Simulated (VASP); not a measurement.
# BN: convergence, infrared activities and static dielectric tensor

BN, F-43m (no. 216), 2 atoms in the cell. PBE, infrared activities and static dielectric tensor; PAW potentials N, B (PBE set). VASP 6.6.1.

Wanted: optical frequencies within 3 cm⁻¹; high-frequency dielectric tensor within 1 %; static dielectric tensor within 3 %; Born charges within 0.03 e.

Geometry: relaxed with this functional.

POSCAR:
```
BN
1.0
    0.0000000000      1.8123932635      1.8123932635
    1.8123932635      0.0000000000      1.8123932635
    1.8123932635      1.8123932635      0.0000000000
N B
1 1
Direct
    0.2500000000      0.2500000000      0.2500000000
    0.0000000000      0.0000000000      0.0000000000
```

The series start from k mesh: 12x12x12; Plane-wave cutoff (eV): 520; SCF threshold (eV): 1e-8; Precision mode: Accurate; Method: perturbation theory (IBRION 8, LEPSILON); Projectors in real space: False. Each series keeps the choices made before it, and each single choice may use up half of a tolerance.

## k mesh

| k mesh | Optical frequencies, largest deviation (cm⁻¹) | High-frequency dielectric tensor, largest deviation against the largest value | Static dielectric tensor, largest deviation against the largest value | Born charges, largest deviation (e) | SCF iterations | Time (s) |
|---|---|---|---|---|---|---|
| 6x6x6 | 0.2 | 2.2 % | 2 % | 0.014 | 106 | 16 |
| 8x8x8 | 0.1 | 0.33 % | 0.28 % | 0.002 | 107 | 24 |
| 10x10x10 | 0.1 | 0.046 % | 0.042 % | 0.000 | 109 | 37 |
| 12x12x12 | 0.0 | 0.0058 % | 0.0058 % | 0.000 | 110 | 54 |
| 14x14x14 (reference) | 0.0 | 0 % | 0 % | 0.000 | 108 | 79 |

## Plane-wave cutoff (eV)

| Plane-wave cutoff (eV) | Optical frequencies, largest deviation (cm⁻¹) | High-frequency dielectric tensor, largest deviation against the largest value | Static dielectric tensor, largest deviation against the largest value | Born charges, largest deviation (e) | SCF iterations | Time (s) |
|---|---|---|---|---|---|---|
| 320 | 13.2 | 0.39 % | 1.2 % | 0.018 | 109 | 13 |
| 400 | 2.8 | 0.042 % | 0.33 % | 0.005 | 103 | 20 |
| 460 | 1.6 | 0.026 % | 0.14 % | 0.001 | 104 | 20 |
| 520 | 0.4 | 0.018 % | 0.02 % | 0.001 | 107 | 24 |
| 600 | 0.7 | 0.015 % | 0.039 % | 0.000 | 110 | 26 |
| 720 (reference) | 0.0 | 0 % | 0 % | 0.000 | 110 | 27 |

## SCF threshold (eV)

| SCF threshold (eV) | Optical frequencies, largest deviation (cm⁻¹) | High-frequency dielectric tensor, largest deviation against the largest value | Static dielectric tensor, largest deviation against the largest value | Born charges, largest deviation (e) | SCF iterations | Time (s) |
|---|---|---|---|---|---|---|
| 1e-5 | 0.0 | 0.00089 % | 0 % | 0.000 | 76 | 18 |
| 1e-6 | 0.0 | 0.00039 % | 0.0029 % | 0.000 | 85 | 19 |
| 1e-7 | 0.0 | 0 % | 0.0014 % | 0.000 | 94 | 21 |
| 1e-8 (reference) | 0.0 | 0 % | 0 % | 0.000 | 107 | 24 |

## Precision mode

| Precision mode | Optical frequencies, largest deviation (cm⁻¹) | High-frequency dielectric tensor, largest deviation against the largest value | Static dielectric tensor, largest deviation against the largest value | Born charges, largest deviation (e) | SCF iterations | Time (s) |
|---|---|---|---|---|---|---|
| Accurate | 0.0 | 0 % | 0 % | 0.000 | 76 | 18 |
| Normal | 0.0 | 0.0005 % | 0 % | 0.000 | 77 | 8.3 |
| Single | 0.6 | 0.00039 % | 0.043 % | 0.000 | 77 | 15 |

## Method

| Method | Optical frequencies, largest deviation (cm⁻¹) | High-frequency dielectric tensor, largest deviation against the largest value | Static dielectric tensor, largest deviation against the largest value | Born charges, largest deviation (e) | SCF iterations | Time (s) |
|---|---|---|---|---|---|---|
| perturbation theory (IBRION 8, LEPSILON) | 0.0 | 0 % | 0 % | 0.000 | 77 | 8.3 |
| IBRION 6 with LEPSILON | 0.2 | 0 % | 0.013 % | 0.000 | 72 | 6.7 |
| IBRION 8, LEPSILON, LPEAD | 0.0 | 0.45 % | 0.35 % | 0.001 | 60 | 8.9 |

## Projectors in real space

| Projectors in real space | Optical frequencies, largest deviation (cm⁻¹) | High-frequency dielectric tensor, largest deviation against the largest value | Static dielectric tensor, largest deviation against the largest value | Born charges, largest deviation (e) | SCF iterations | Time (s) |
|---|---|---|---|---|---|---|
| False | 0.0 | 0 % | 0 % | 0.000 | 77 | 8.3 |
| Auto | 5.2 | 0.0011 % | 0.3 % | 0.000 | 81 | 14 |

## Question

The rows run from the loosest to the tightest. For each series: choose the loosest value from which every tighter one stays within half of the tolerance; for a choice without an order, such as the algorithm, keep the first row unless others stay within half of the tolerance and are at least 30 % faster, and then take the fastest.

## Answer

- k mesh: 8x8x8
- Plane-wave cutoff (eV): 520
- SCF threshold (eV): 1e-5
- Precision mode: Normal
- Method: perturbation theory (IBRION 8, LEPSILON)
- Projectors in real space: False

## All choices together

| Input | Optical frequencies, largest deviation (cm⁻¹) | High-frequency dielectric tensor, largest deviation against the largest value | Static dielectric tensor, largest deviation against the largest value | Born charges, largest deviation (e) | Time (s) |
|---|---|---|---|---|---|
| program defaults, KSPACING-like mesh of 0.5 per A (naive) | 7.5 | 0.081 % | 0.23 % | 0.009 | 5.8 |
| chosen settings | 0.3 | 0.31 % | 0.26 % | 0.002 | 8.3 |
| reference settings throughout | 0.0 | 0 % | 0 % | 0.000 | 85 |

The tolerance is met.

Values of the reference run: Optical frequencies: 1028.850, 1028.850, 1028.850 cm⁻¹; High-frequency dielectric tensor: 4.615, 0.000, 0.000, 0.000, 4.615, 0.000, 0.000, 0.000, 4.615; Static dielectric tensor: 6.951, 0.000, 0.000, 0.000, 6.951, 0.000, 0.000, 0.000, 6.951.

## The input

INCAR:
```
PREC = Normal
ENCUT = 520
EDIFF = 1E-5
ISMEAR = 0
SIGMA = 0.02
LREAL = F
LASPH = T
ALGO = Normal
NELM = 120
LWAVE = F
LCHARG = F
GGA = PE
IBRION = 8
NSW = 1
LEPSILON = T
KPAR = 2
```

KPOINTS:
```
Automatic mesh
0
Gamma
  8 8 8
  0 0 0
```

Commands:
```
cat potpaw_PBE.64/N/POTCAR potpaw_PBE.64/B/POTCAR > POTCAR
mpirun -np 2 vasp_std > vasp.out
```

The chosen input took VASP 6.6.1 8.3 s on 2 cores (Intel Xeon Platinum 8559C (Emerald Rapids)), a shared host.

## An input that fails: cutoff far too low

It runs to its end, but against the starting run it is off by 77.6 cm⁻¹ in the optical frequencies, 1.3 % in the high-frequency dielectric tensor, 8.8 % in the static dielectric tensor, 0.178 e in the born charges.

Changed tags against the starting input:
```
- ENCUT = 520
+ ENCUT = 220
```
